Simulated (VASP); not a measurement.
# Rb2NaYF6: single point with PBEsol

The system is Rb2NaYF6.

```
CELL_PARAMETERS angstrom
0.00000 4.44750 4.44750
4.44750 0.00000 4.44750
4.44750 4.44750 0.00000
ATOMIC_POSITIONS crystal
Y 0.00000 0.00000 0.00000
Rb 0.75000 0.75000 0.75000
Rb 0.25000 0.25000 0.25000
Na 0.50000 0.50000 0.50000
F 0.75600 0.75600 0.24400
F 0.24400 0.24400 0.75600
F 0.75600 0.24400 0.75600
F 0.24400 0.75600 0.75600
F 0.24400 0.75600 0.24400
F 0.75600 0.24400 0.24400
```

```json
{"Program": "VASP 6.6.1", "Task": "single point", "Functional": "PBEsol", "Potentials or basis": "VASP PAW PBE potentials, release 64 (Y_sv, Rb_pv, Na, F)", "Cutoff": "500 eV", "k mesh": "5 × 5 × 5", "Occupations": "gaussian, width 0.05 eV", "Spin": "no spin polarisation", "Further INCAR settings": "ALGO = Normal; EDIFF = 1e-06"}
```

```yaml
Pressure: -1.7 GPa
Largest_force: 0.124 eV/Å
Band_gap_on_the_k_mesh: 6.48 eV, direct
```

Forces in eV/Å, atoms in the order of the input:
```
Y    0.000  0.000  0.000
Rb   0.000  0.000  0.000
Rb   0.000  0.000  0.000
Na   0.000  0.000  0.000
F    0.000  0.000  0.124
F    0.000  0.000 -0.124
F    0.000  0.124  0.000
F    0.124  0.000  0.000
F    0.000 -0.124  0.000
F   -0.124  0.000  0.000
```

Levels at points of the mesh, in eV from the valence-band top:
```tsv
k point	band 31	band 32	band 33	band 34	band 35	band 36	band 37	band 38
(0.00, 0.00, 0.00)	-0.17	0.00	0.00	0.00	6.48	8.29	8.29	8.29
```

Wall time 61 s on 1 thread of AMD EPYC 9R45 (Zen 5) (shared host), peak memory 0.34 GiB.

Caveat: the PAW data sets were made with another functional, which shifts forces and pressure a little; an odd mesh through Γ misses points on the zone boundary, where band edges often lie. PBEsol gaps usually lie below the measured ones, often by a third to a half.
